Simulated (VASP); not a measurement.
# Li2Pd (P6/mmm) in VASP: a series of runs

Runs on Li2Pd. Level: r2SCAN. Tasks: single point.

Program: VASP 6.6.1. These are calculated values, not measurements. Logs are shortened: lines on timing, memory, paths and dates and some standing lists are left out, and cuts for length are marked.

## (1) The cell of the first run

It takes space group P6/mmm (No. 191, hexagonal). The conventional cell has a = 4.122 Å, b = 4.122 Å, c = 2.647 Å, α = 90.00°, β = 90.00°, γ = 120.00°. Within 3.1 Å of Li (site symmetry -6m2) lie 5 Li at 2.38 to 2.65 Å and 6 Pd at 2.72 Å. Within 3.5 Å of Pd (site symmetry 6/mmm) lie 2 Pd at 2.65 Å and 12 Li at 2.72 Å.

## (2) Single point, r2SCAN (12.98 Å³/atom)

Input file POSCAR:

```
Li2Pd
1.0
    4.1216069716      0.0000000000      0.0000000000
   -2.0608034858      3.5694163418      0.0000000000
    0.0000000000      0.0000000000      2.6473605425
Li Pd
2 1
Direct
    0.3333333333      0.6666666667      0.5000000000
    0.6666666667      0.3333333333      0.5000000000
    0.0000000000      0.0000000000      0.0000000000
```

Input file INCAR.step1:

```
SYSTEM = Li2Pd
  PREC = Accurate
  ENCUT = 520
  ISMEAR = 0
  SIGMA = 0.1
  LREAL = .FALSE.
  LASPH = .TRUE.
  NELM = 60
  NBANDS = 15
  GGA = PE
  ALGO = Normal
  EDIFF = 1E-4
  LWAVE = .TRUE.
  LCHARG = .FALSE.
```

Input file INCAR.step2:

```
SYSTEM = Li2Pd
  PREC = Accurate
  ENCUT = 520
  EDIFF = 1E-6
  ISMEAR = 0
  SIGMA = 0.1
  LREAL = .FALSE.
  LASPH = .TRUE.
  NELM = 60
  ALGO = Normal
  ISIF = 2
  LWAVE = .FALSE.
  LCHARG = .TRUE.
  METAGGA = R2SCAN
  LMIXTAU = .TRUE.
  LELF = .TRUE.
  LVHAR = .TRUE.
  NBANDS = 15
  ISTART = 1
```

Input file KPOINTS:

```
regular mesh
0
G
  12 12 16
  0 0 0
```

Potentials or basis: VASP PAW PBE potentials, release 64 (Li_sv, Pd).

On the command line:

```console
$ cat potpaw_PBE.64/Li_sv/POTCAR potpaw_PBE.64/Pd/POTCAR > POTCAR
$ cp INCAR.step1 INCAR
$ mpirun -np 1 vasp_std > vasp.out
$ cp INCAR.step2 INCAR
$ mpirun -np 1 vasp_std > vasp.out
```

OUTCAR:

```text
SYSTEM = Li2Pd
   PREC = Accurate
   ENCUT = 520
   EDIFF = 1E-6
   ISMEAR = 0
   LREAL = .FALSE.
   LASPH = .TRUE.
   NELM = 60
   ISIF = 2
   METAGGA = R2SCAN
   ISTART = 1

 ion  position               nearest neighbor table
   1  0.333  0.667  0.500-   2 2.38   2 2.38   2 2.38   3 2.72   3 2.72   3 2.72   3 2.72   3 2.72
                             3 2.72
   2  0.667  0.333  0.500-   1 2.38   1 2.38   1 2.38   3 2.72   3 2.72   3 2.72   3 2.72   3 2.72
                             3 2.72
   3  0.000  0.000  0.000-   1 2.72   2 2.72   1 2.72   2 2.72   1 2.72   1 2.72   2 2.72   2 2.72
                             2 2.72   2 2.72   1 2.72   1 2.72

  LATTYP: Found a hexagonal cell.
 ALAT       =     4.1216069716
 C/A-ratio  =     0.6423127098

  Lattice vectors:

 A1 = (   4.1216069716,   0.0000000000,   0.0000000000)
 A2 = (  -2.0608034858,   3.5694163418,   0.0000000000)
 A3 = (   0.0000000000,   0.0000000000,   2.6473605425)

Analysis of symmetry for initial positions (statically):
=====================================================================
 Subroutine PRICEL returns:
 Original cell was already a primitive cell.

 Routine SETGRP: Setting up the symmetry group for a
 hexagonal supercell.

 Subroutine GETGRP returns: Found 24 space group operations
 (whereof 24 operations were pure point group operations)
 out of a pool of 24 trial point group operations.

The static configuration has the point symmetry D_6h.

Analysis of symmetry for dynamics (positions and initial velocities):
=====================================================================
 Subroutine PRICEL returns:
 Original cell was already a primitive cell.

 Routine SETGRP: Setting up the symmetry group for a
 hexagonal supercell.

 Subroutine GETGRP returns: Found 24 space group operations
 (whereof 24 operations were pure point group operations)
 out of a pool of 24 trial point group operations.

The dynamic configuration has the point symmetry D_6h.

 Subroutine INISYM returns: Found 24 space group operations
 (whereof 24 operations are pure point group operations),
 and found     1 'primitive' translations

----------------------------------------------------------------------------------------

                                     Primitive cell

  volume of cell :      38.9473

  direct lattice vectors                    reciprocal lattice vectors
     4.121606972  0.000000000  0.000000000     0.242623813  0.140078924  0.000000000
    -2.060803486  3.569416342  0.000000000     0.000000000  0.280157848  0.000000000
     0.000000000  0.000000000  2.647360542     0.000000000  0.000000000  0.377734723

  length of vectors
     4.121606972  4.121606972  2.647360542     0.280157848  0.280157848  0.377734723

  position of ions in fractional coordinates (direct lattice)
     0.333333333  0.666666667  0.500000000
     0.666666667  0.333333333  0.500000000
     0.000000000  0.000000000  0.000000000

  ion indices of the primitive-cell ions
   primitive index   ion index
                 1           1
                 2           2
                 3           3

----------------------------------------------------------------------------------------

 KPOINTS: regular mesh

Automatic generation of k-mesh.
 Grid dimensions read from file:
 generate k-points for:   12   12   16

 Generating k-lattice:

  Cartesian coordinates                     Fractional coordinates (reciprocal lattice)
     0.020218651  0.011673244  0.000000000     0.083333333  0.000000000  0.000000000
     0.000000000  0.023346487  0.000000000     0.000000000  0.083333333  0.000000000
     0.000000000  0.000000000  0.023608420     0.000000000  0.000000000  0.062500000

  Length of vectors
     0.023346487  0.023346487  0.023608420

  Shift w.r.t. Gamma in fractional coordinates (k-lattice)
     0.000000000  0.000000000  0.000000000

 Subroutine IBZKPT returns following result:
 ===========================================

 Found    171 irreducible k-points:

 Following reciprocal coordinates:
            Coordinates               Weight
  0.000000  0.000000  0.000000      1.000000
  0.083333  0.000000  0.000000      6.000000
  0.166667 -0.000000  0.000000      6.000000
  0.250000  0.000000  0.000000      6.000000
  0.333333  0.000000  0.000000      6.000000
  0.416667 -0.000000  0.000000      6.000000
[... 16 lines left out ...]
  0.250000  0.000000  0.062500     12.000000
  0.333333  0.000000  0.062500     12.000000
 [... further k-points ...]
   k-points           NKPTS =    171   k-points in BZ     NKDIM =    171   number of bands    NBANDS=     15
   number of dos      NEDOS =    301   number of ions     NIONS =      3
   total plane-waves  NPLWV =  20480
   dimension x,y,z NGX =    32 NGY =   32 NGZ =   20
   dimension x,y,z NGXF=    64 NGYF=   64 NGZF=   40
   ions per type =               2   1
   NGX,Y,Z   is equivalent  to a cutoff of  12.91, 12.91, 12.56 a.u.
   NGXF,Y,Z  is equivalent  to a cutoff of  25.81, 25.81, 25.12 a.u.
 SYSTEM =  Li2Pd
   PREC   = accura    normal or accurate (medium, high low for compatibility)
   ISTART =      1    job   : 0-new  1-cont  2-samecut
   ICHARG =      0    charge: 1-file 2-atom 10-const
   ISPIN  =      1    spin polarized calculation?
   LNONCOLLINEAR =      F non collinear calculations
   LSORBIT =      F    spin-orbit coupling
   LASPH  =      T    aspherical Exc in radial PAW
   ENCUT  =  520.0 eV  38.22 Ry    6.18 a.u.   7.66  7.66  4.92*2*pi/ulx,y,z
   NELM   =     60;   NELMIN=  2; NELMDL=  0     # of ELM steps
   EDIFF  = 0.1E-05   stopping-criterion for ELM
   LREAL  =      F    real-space projection
   EDIFFG = 0.1E-04   stopping-criterion for IOM
   NSW    =      0    number of steps for IOM
   IBRION =     -1    ionic relax: 0-MD 1-quasi-New 2-CG
   NFREE  =      0    steps in history (QN), initial steepest desc. (CG)
   ISIF   =      2    stress and relaxation
   ISYM   =      2    0-nonsym 1-usesym 2-fastsym
   POTIM  = 0.5000    time-step for ionic-motion
   TEBEG  =    0.0;   TEEND  =   0.0 temperature during run
   PSTRESS=    0.0 pullay stress
   NELECT =      16.0000    total number of electrons
   NUPDOWN=      -1.0000    fix difference up-down
   EMIN   =  10.00;   EMAX   =-10.00  energy-range for DOS
   EFERMI =   0.00;   METHOD = LEGACY
   ISMEAR =     0;   SIGMA  =   0.10  broadening in eV -4-tet -1-fermi 0-gaus
   EFERMI_NEDOS =   21; number of points for ismear=-14 and -15
   IALGO  =     38    algorithm
   IMIX   =      4    mixing-type and parameters
     AMIX     =   0.40;   BMIX     =  1.00
     AMIX_MAG =   1.60;   BMIX_MAG =  1.00
  volume/ion in A,a.u.               =      12.98        87.61
  Fermi-wavevector in a.u.,A,eV,Ry     =   1.216996  2.299789 20.151311  1.481080
  Thomas-Fermi vector in A             =   2.352331
   LORBIT       =      0    0 simple, 1 ext, 2 COOP (PROOUT), +10 PAW based schemes
   METAGGA = R2SCAN    functional components
   LHFCALC =     F    Hartree Fock is set to
   AEXX    =    0.0000 exact exchange contribution
   IVDW    =     0    specifies the selected vdW correction
   LEPSILON=     F    determine dielectric tensor
   LRPA    =     F    only Hartree local field effects (RPA)
 non-spin polarized calculation
 Gauss-broadening in eV      SIGMA  =   0.10
  energy-cutoff  :      520.00
  volume of cell :       38.95
 maximum number of plane-waves:      1102
 NGX is ok and might be reduce to    32
   NGX = 15   NGY = 15   NGZ =  9

 number of electron      16.0000001 magnetization

 Free energy of the ion-electron system (eV)
  ---------------------------------------------------
  ext. energy  EPLUGINS =         0.00000000
  ---------------------------------------------------
  free energy    TOTEN  =       -28.77021093 eV

  energy without entropy =      -28.76803765  energy(sigma->0) =      -28.76912429

 E-fermi :   5.2160     XC(G=0): -10.9025

 val. band max:        5.2123973618   @ k =   0.3333   0.0000   0.0000
 cond. band min:       5.2516306963   @ k =   0.4167  -0.0000   0.1875
 fundamental gap:      0.0392333345
 Fermi energy:         5.2159633045

 k-point     1 :       0.0000    0.0000    0.0000
  band No.  band energies     occupation
      1     -42.4075      2.00000
      2     -42.2891      2.00000
      3      -0.5373      2.00000
      4       0.9669      2.00000
      5       1.7568      2.00000
      6       1.7568      2.00000
      7       3.9414      2.00000
      8       3.9414      2.00000
      9       9.6118      0.00000
     10       9.6118      0.00000
     11      11.4701      0.00000
     12      11.4701      0.00000
     13      15.5715      0.00000
     14      16.9291      0.00000
     15      18.0939      0.00000

 k-point     2 :       0.0833    0.0000    0.0000
  band No.  band energies     occupation
      1     -42.4057      2.00000
      2     -42.2910      2.00000
      3      -0.4831      2.00000
      4       0.9848      2.00000
      5       1.7565      2.00000
      6       1.8013      2.00000
      7       3.9346      2.00000
      8       3.9400      2.00000
      9       8.9039      0.00000
     10       9.0860      0.00000
     11      11.9841      0.00000
     12      12.0980      0.00000
     13      15.7320      0.00000
     14      17.1904      0.00000
     15      18.2064      0.00000
[... 365 lines left out ...]
      3      -0.0142      2.00000
      4       1.2071      2.00000
      5       1.8423      2.00000
      6       2.1530      2.00000
      7       3.7274      2.00000
      8       3.7662      2.00000
      9       6.5759      0.00000
     10       7.5641      0.00000
     11      12.9877      0.00000
     12      14.7402      0.00000
     13      16.7612      0.00000
     14      18.0046      0.00000
     15      19.8074      0.00000

 k-point    24 :       0.3333    0.0000    0.0625
  band No.  band energies     occupation
      1     -42.3809      2.00000
      2     -42.3131      2.00000
      3       0.1790      2.00000
      4       1.3251      2.00000
      5       2.0325      2.00000
      6       2.3815      2.00000
      7       3.6781      2.00000
      8       3.7432      2.00000
      9       5.4059      0.00724
     10       6.8811      0.00000
     11      13.1457      0.00000
     12      16.2299      0.00000
     13      17.5110      0.00000
     14      18.7751      0.00000
     15      21.2299      0.00000

 [... further k-points ...]

------------------------ aborting loop because EDIFF is reached ----------------------------------------

  FORCE on cell =-STRESS in cart. coord.  units (eV):
  Direction    XX          YY          ZZ          XY          YZ          ZX
  --------------------------------------------------------------------------------------
  -------------------------------------------------------------------------------------
  Total        0.8999316      0.8999316      0.8880213      0.0000000      0.0000000      0.0000000
  in kB       37.0205785     37.0205785     36.5306253      0.0000000      0.0000000      0.0000000
  external PRESSURE =      36.8572608 kB  Pullay stress =       0.0000000 kB

 VOLUME and BASIS-vectors are now :
 -----------------------------------------------------------------------------
  energy-cutoff  :      520.00
  volume of cell :       38.95
      direct lattice vectors                 reciprocal lattice vectors
     4.121606972  0.000000000  0.000000000     0.242623813  0.140078924  0.000000000
    -2.060803486  3.569416342  0.000000000     0.000000000  0.280157848  0.000000000
     0.000000000  0.000000000  2.647360542     0.000000000  0.000000000  0.377734723

 POSITION                                       TOTAL-FORCE (eV/Angst)
 -----------------------------------------------------------------------------------
     -0.00000      2.37961      1.32368        -0.000000      0.000000      0.000000
      2.06080      1.18981      1.32368         0.000000      0.000000     -0.000000
      0.00000      0.00000      0.00000        -0.000000      0.000000      0.000000
 -----------------------------------------------------------------------------------
    total drift:                                0.000000     -0.000000     -0.000000

  FREE ENERGIE OF THE ION-ELECTRON SYSTEM (eV)
  ---------------------------------------------------
  free  energy   TOTEN  =       -28.7702109325 eV

  energy  without entropy=      -28.7680376516  energy(sigma->0) =      -28.76912429
```

Wall time 2.8 min (1 thread of Intel Xeon Platinum 8488C (Sapphire Rapids), shared host); peak memory 0.23 GiB.

Results:

```
Free energy            : -28.7702 eV
Band gap on the k mesh : zero (bands 8 and 9 overlap by 2.80 eV)
```

Levels at points of the mesh, in eV from the Fermi level:
```csv
k point,band 6,band 7,band 8,band 9,band 10,band 11
"(0.00, 0.00, 0.00)",-3.46,-1.27,-1.27,4.40,4.40,6.25
"(0.50, 0.00, 0.00)",-2.12,-1.89,-1.37,-1.30,0.77,8.03
"(0.00, 0.00, 0.50)",-2.50,-2.50,0.89,1.98,7.46,7.46
"(0.50, 0.00, 0.50)",-2.08,-1.32,0.59,1.41,4.30,7.77
```

Caveat: the cutoff is under 1.25 times the usual one of these potentials, so pressure, stress and relaxed cells hold a basis-set (Pulay) error; the PAW data sets were made with another functional, which shifts forces and pressure a little.

(Continued in part 2 of 2.)

The gap in the log of VASP goes by the Fermi energy; the results here count the filled bands.